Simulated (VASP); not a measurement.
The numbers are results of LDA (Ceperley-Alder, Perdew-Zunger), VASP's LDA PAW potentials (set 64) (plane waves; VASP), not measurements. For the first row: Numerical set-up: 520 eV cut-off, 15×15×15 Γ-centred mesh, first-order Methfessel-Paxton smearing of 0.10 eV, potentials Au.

```json
[
 {"system": "Au (fcc)", "energy (eV/atom)": "-4.4448"},
 {"system": "Au atom", "energy (eV/atom)": "-0.1354"}
]
```

Atoms are spin-polarised in a large box without symmetry, with the spin fixed by Hund's rule, and may not be in the lowest state of each functional; no zero-point energy is added.  Spin-orbit coupling is left out, which shifts such energies by up to tenths of an eV for the heavy elements here.

The cohesive energy of Au is the energy of the free atom less that of the crystal per atom: -0.1354 − (-4.4448) = 4.309 eV/atom. Measured: 3.830 eV/atom at 0 K (as given by Daniel Mejia-Rodriguez et al., Physical Review B (2018), arXiv:1807.09216; static lattice: zero-point vibration energy added).

The crystal is elemental Au in the fcc structure.
